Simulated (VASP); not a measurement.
# RbBi2 (Fd-3m) in VASP: relaxation of cell and atoms with BLYP+D3(BJ)

Aim: the relaxation of cell and atoms of RbBi2 with BLYP+D3(BJ).

Everything below comes from runs of VASP 6.6.1. Logs are shortened: lines on timing, memory, paths and dates and some standing lists are left out, and cuts for length are marked.

### 1 The cell of the first run

Symmetry: Fd-3m, No. 227, cubic system. The conventional cell has a = 9.603 Å, b = 9.603 Å, c = 9.603 Å, α = 90.00°, β = 90.00°, γ = 90.00°. Within 5.2 Å of Rb (site symmetry -43m) lie 12 Bi at 3.98 Å and 4 Rb at 4.16 Å. Within 4.5 Å of Bi (site symmetry -3m) lie 6 Bi at 3.40 Å and 6 Rb at 3.98 Å.

### 2 Relaxation of cell and atoms, BLYP+D3(BJ)

Input file INCAR:

```
SYSTEM = RbBi2
PREC     = Accurate       ! precision mode
ENCUT    = 500            ! plane-wave cutoff, eV
EDIFF    = 1E-7           ! SCF threshold, eV
ISMEAR   = -1             ! smearing method
SIGMA    = 0.01           ! smearing width, eV
LREAL    = .FALSE.        ! projectors in reciprocal space
LASPH    = .TRUE.         ! aspherical terms in the spheres
NELM     = 120            ! most SCF steps
ALGO     = Normal         ! electronic algorithm
ISIF     = 3              ! what is computed and relaxed
LWAVE    = .FALSE.        ! write WAVECAR
LCHARG   = .FALSE.        ! write CHGCAR
GGA      = B5             ! functional
ALDAX    = 1.0          
AGGAX    = 1.0          
AGGAC    = 1.0          
ALDAC    = 0.0          
IVDW     = 12             ! dispersion correction
VDW_S6   = 1.0          
VDW_S8   = 2.6996       
VDW_A1   = 0.4298       
VDW_A2   = 4.2359       
IBRION   = 2              ! ionic algorithm
NSW      = 80             ! ionic steps
EDIFFG   = -0.01          ! ionic threshold
GGA_COMPAT= .FALSE.      
NELMIN   = 4
```

Input file KPOINTS:

```
Automatic mesh
0
G
  5 5 5
  0 0 0
```

Input file POSCAR:

```
RbBi2
1.0
    0.0000000000      4.8013900000      4.8013900000
    4.8013900000      0.0000000000      4.8013900000
    4.8013900000      4.8013900000      0.0000000000
Rb Bi
2 4
Direct
    0.5000000000      0.5000000000      0.5000000000
    0.7500000000      0.7500000000      0.7500000000
    0.6250000000      0.1250000000      0.1250000000
    0.1250000000      0.1250000000      0.1250000000
    0.1250000000      0.1250000000      0.6250000000
    0.1250000000      0.6250000000      0.1250000000
```

Potentials or basis: VASP PAW PBE potentials, release 64 (Rb_sv, Bi_d).

Command:

```sh
$ cat potpaw_PBE.64/Rb_sv/POTCAR potpaw_PBE.64/Bi_d/POTCAR > POTCAR
$ mpirun -np 1 vasp_std > vasp.out
```

OUTCAR:

```text
SYSTEM = RbBi2
   PREC = Accurate
   ENCUT = 500
   EDIFF = 1E-7
   ISMEAR = -1
   LREAL = .FALSE.
   LASPH = .TRUE.
   NELM = 120
   ISIF = 3
   GGA = B5
   IVDW = 12
   IBRION = 2
   NSW = 80
   EDIFFG = -0.01
   NELMIN = 4
 IVDW          = 12

 ion  position               nearest neighbor table
   1  0.500  0.500  0.500-   5 3.98   6 3.98   3 3.98   5 3.98   3 3.98   4 3.98   6 3.98   4 3.98
                             4 3.98   3 3.98   5 3.98   6 3.98   2 4.16   2 4.16   2 4.16   2 4.16
   2  0.750  0.750  0.750-   3 3.98   4 3.98   6 3.98   3 3.98   5 3.98   5 3.98   6 3.98   4 3.98
                             5 3.98   4 3.98   6 3.98   3 3.98   1 4.16   1 4.16   1 4.16   1 4.16
   3  0.625  0.125  0.125-   4 3.40   5 3.40   6 3.40   4 3.40   5 3.40   6 3.40   2 3.98   1 3.98
                             2 3.98   1 3.98   1 3.98   2 3.98
   4  0.125  0.125  0.125-   3 3.40   5 3.40   6 3.40   5 3.40   6 3.40   3 3.40   1 3.98   2 3.98
                             1 3.98   2 3.98   1 3.98   2 3.98
   5  0.125  0.125  0.625-   4 3.40   3 3.40   4 3.40   6 3.40   6 3.40   3 3.40   1 3.98   2 3.98
                             1 3.98   2 3.98   1 3.98   2 3.98
   6  0.125  0.625  0.125-   4 3.40   5 3.40   3 3.40   4 3.40   5 3.40   3 3.40   1 3.98   2 3.98
                             1 3.98   2 3.98   1 3.98   2 3.98

  LATTYP: Found a face centered cubic cell.
 ALAT       =     9.6027800000

  Lattice vectors:

 A1 = (   0.0000000000,   4.8013900000,   4.8013900000)
 A2 = (   4.8013900000,   0.0000000000,   4.8013900000)
 A3 = (   4.8013900000,   4.8013900000,   0.0000000000)

Analysis of symmetry for initial positions (statically):
=====================================================================
 Subroutine PRICEL returns:
 Original cell was already a primitive cell.

 Routine SETGRP: Setting up the symmetry group for a
 face centered cubic supercell.

 Subroutine GETGRP returns: Found 48 space group operations
 (whereof 24 operations were pure point group operations)
 out of a pool of 48 trial point group operations.

The static configuration has the point symmetry T_d .
 The point group associated with its full space group is O_h .

Analysis of symmetry for dynamics (positions and initial velocities):
=====================================================================
 Subroutine PRICEL returns:
 Original cell was already a primitive cell.

 Routine SETGRP: Setting up the symmetry group for a
 face centered cubic supercell.
[... 169 lines left out ...]
     0.000000000  4.801390000  4.801390000    -0.104136510  0.104136510  0.104136510
     4.801390000  0.000000000  4.801390000     0.104136510 -0.104136510  0.104136510
     4.801390000  4.801390000  0.000000000     0.104136510  0.104136510 -0.104136510

 POSITION                                       TOTAL-FORCE (eV/Angst)
 -----------------------------------------------------------------------------------
      4.80139      4.80139      4.80139         0.000000      0.000000      0.000000
      7.20208      7.20208      7.20208        -0.000000     -0.000000     -0.000000
      1.20035      3.60104      3.60104        -0.000000      0.000000     -0.000000
      1.20035      1.20035      1.20035         0.000000      0.000000     -0.000000
      3.60104      3.60104      1.20035         0.000000      0.000000     -0.000000
      3.60104      1.20035      3.60104        -0.000000      0.000000     -0.000000
 -----------------------------------------------------------------------------------
    total drift:                                0.000000      0.000000      0.000000

  FREE ENERGIE OF THE ION-ELECTRON SYSTEM (eV)
  ---------------------------------------------------
  free  energy   TOTEN  =       -20.6544889884 eV

  energy  without entropy=      -20.6476176683  energy(sigma->0) =      -20.65105333

--------------------------------------- Ionic step        2  -------------------------------------------

 number of electron      78.0000010 magnetization

 Free energy of the ion-electron system (eV)
  ---------------------------------------------------
  ext. energy  EPLUGINS =         0.00000000
  ---------------------------------------------------
  free energy    TOTEN  =       -15.46158644 eV

  energy without entropy =      -15.45473897  energy(sigma->0) =      -15.45816270

 E-fermi :   5.2675     XC(G=0):  -8.3852

 val. band max:        5.2611127913   @ k =   0.4000   0.2000   0.0000
 cond. band min:       5.2775620155   @ k =   0.4000   0.0000   0.0000
 fundamental gap:      0.0164492242
 Fermi energy:         5.2674880091

 k-point     1 :       0.0000    0.0000    0.0000
  band No.  band energies     occupation
      1     -22.6476      2.00000
      2     -22.6125      2.00000
      3     -17.5652      2.00000
      4     -17.4901      2.00000
      5     -17.4901      2.00000
      6     -17.4901      2.00000
[... 479 lines left out ...]
     45       8.4108      0.00000
     46       8.7927      0.00000

------------------------ aborting loop because EDIFF is reached ----------------------------------------

 Edisp (eV)   -5.19302

 E8    (eV) :    -4.0949

  FORCE on cell =-STRESS in cart. coord.  units (eV):
  Direction    XX          YY          ZZ          XY          YZ          ZX
  --------------------------------------------------------------------------------------
  -------------------------------------------------------------------------------------
  Total      -0.00372    -0.00372    -0.00372     0.00000     0.00000     0.00000
  in kB      -0.02698    -0.02698    -0.02698     0.00000     0.00000     0.00000
  external pressure =       -0.03 kB  Pullay stress =        0.00 kB

 VOLUME and BASIS-vectors are now :
 -----------------------------------------------------------------------------
  energy-cutoff  :      500.00
  volume of cell :      220.83
      direct lattice vectors                 reciprocal lattice vectors
     0.000000000  4.797406159  4.797406159    -0.104222987  0.104222987  0.104222987
     4.797406159  0.000000000  4.797406159     0.104222987 -0.104222987  0.104222987
     4.797406159  4.797406159 -0.000000000     0.104222987  0.104222987 -0.104222987

 POSITION                                       TOTAL-FORCE (eV/Angst)
 -----------------------------------------------------------------------------------
      4.79741      4.79741      4.79741         0.000000      0.000000      0.000000
      7.19611      7.19611      7.19611        -0.000000     -0.000000     -0.000000
      1.19935      3.59805      3.59805         0.000000     -0.000000      0.000000
      1.19935      1.19935      1.19935         0.000000     -0.000000      0.000000
      3.59805      3.59805      1.19935         0.000000     -0.000000      0.000000
      3.59805      1.19935      3.59805         0.000000     -0.000000      0.000000
 -----------------------------------------------------------------------------------
    total drift:                                0.000000      0.000000      0.000000

  FREE ENERGIE OF THE ION-ELECTRON SYSTEM (eV)
  ---------------------------------------------------
  free  energy   TOTEN  =       -20.6546049464 eV

  energy  without entropy=      -20.6477574703  energy(sigma->0) =      -20.65118121

 reached required accuracy - stopping structural energy minimisation
```

Run time: 3.7 min. Hardware: 1 thread of Intel Xeon Platinum 8488C (Sapphire Rapids), shared host; peak memory 0.4 GiB.

Results:

| Quantity | Value |
| --- | --- |
| Free energy | -20.6546 eV |
| Relaxed volume | 36.80 Å³/atom |
| Relaxed cell | a = 6.785 Å, b = 6.785 Å, c = 6.785 Å, α = 60.00°, β = 60.00°, γ = 60.00° |
| Space group after relaxing (to 0.1 Å) | Fd-3m (No. 227) |
| Energy gained by relaxing | 0.0 meV/atom |
| Ionic steps | 2 |
| Pressure after relaxing | 0.0 GPa |
| Band gap on the k mesh | zero (bands 39 and 40 overlap by 1.79 eV) |
| Dispersion energy per atom | -0.866 eV |

Step by step:
```
step  energy change (eV)  largest force (eV/Å)  pressure (GPa)  volume (Å³)
   1              0.0000                0.0000           -0.07       221.38
   2             -0.0001                0.0000            0.00       220.83
```

Final structure:
```yaml
crystal:
  lattice:
    - [0.00000, 4.79741, 4.79741]
    - [4.79741, 0.00000, 4.79741]
    - [4.79741, 4.79741, 0.00000]
  atoms:
    - { symbol: Rb, position: [0.50000, 0.50000, 0.50000] }
    - { symbol: Rb, position: [0.75000, 0.75000, 0.75000] }
    - { symbol: Bi, position: [0.62500, 0.12500, 0.12500] }
    - { symbol: Bi, position: [0.12500, 0.12500, 0.12500] }
    - { symbol: Bi, position: [0.12500, 0.12500, 0.62500] }
    - { symbol: Bi, position: [0.12500, 0.62500, 0.12500] }
```

Caveat: the PAW data sets were made with another functional, which shifts forces and pressure a little; spin-orbit coupling is left out, which moves the levels of the heavy elements.
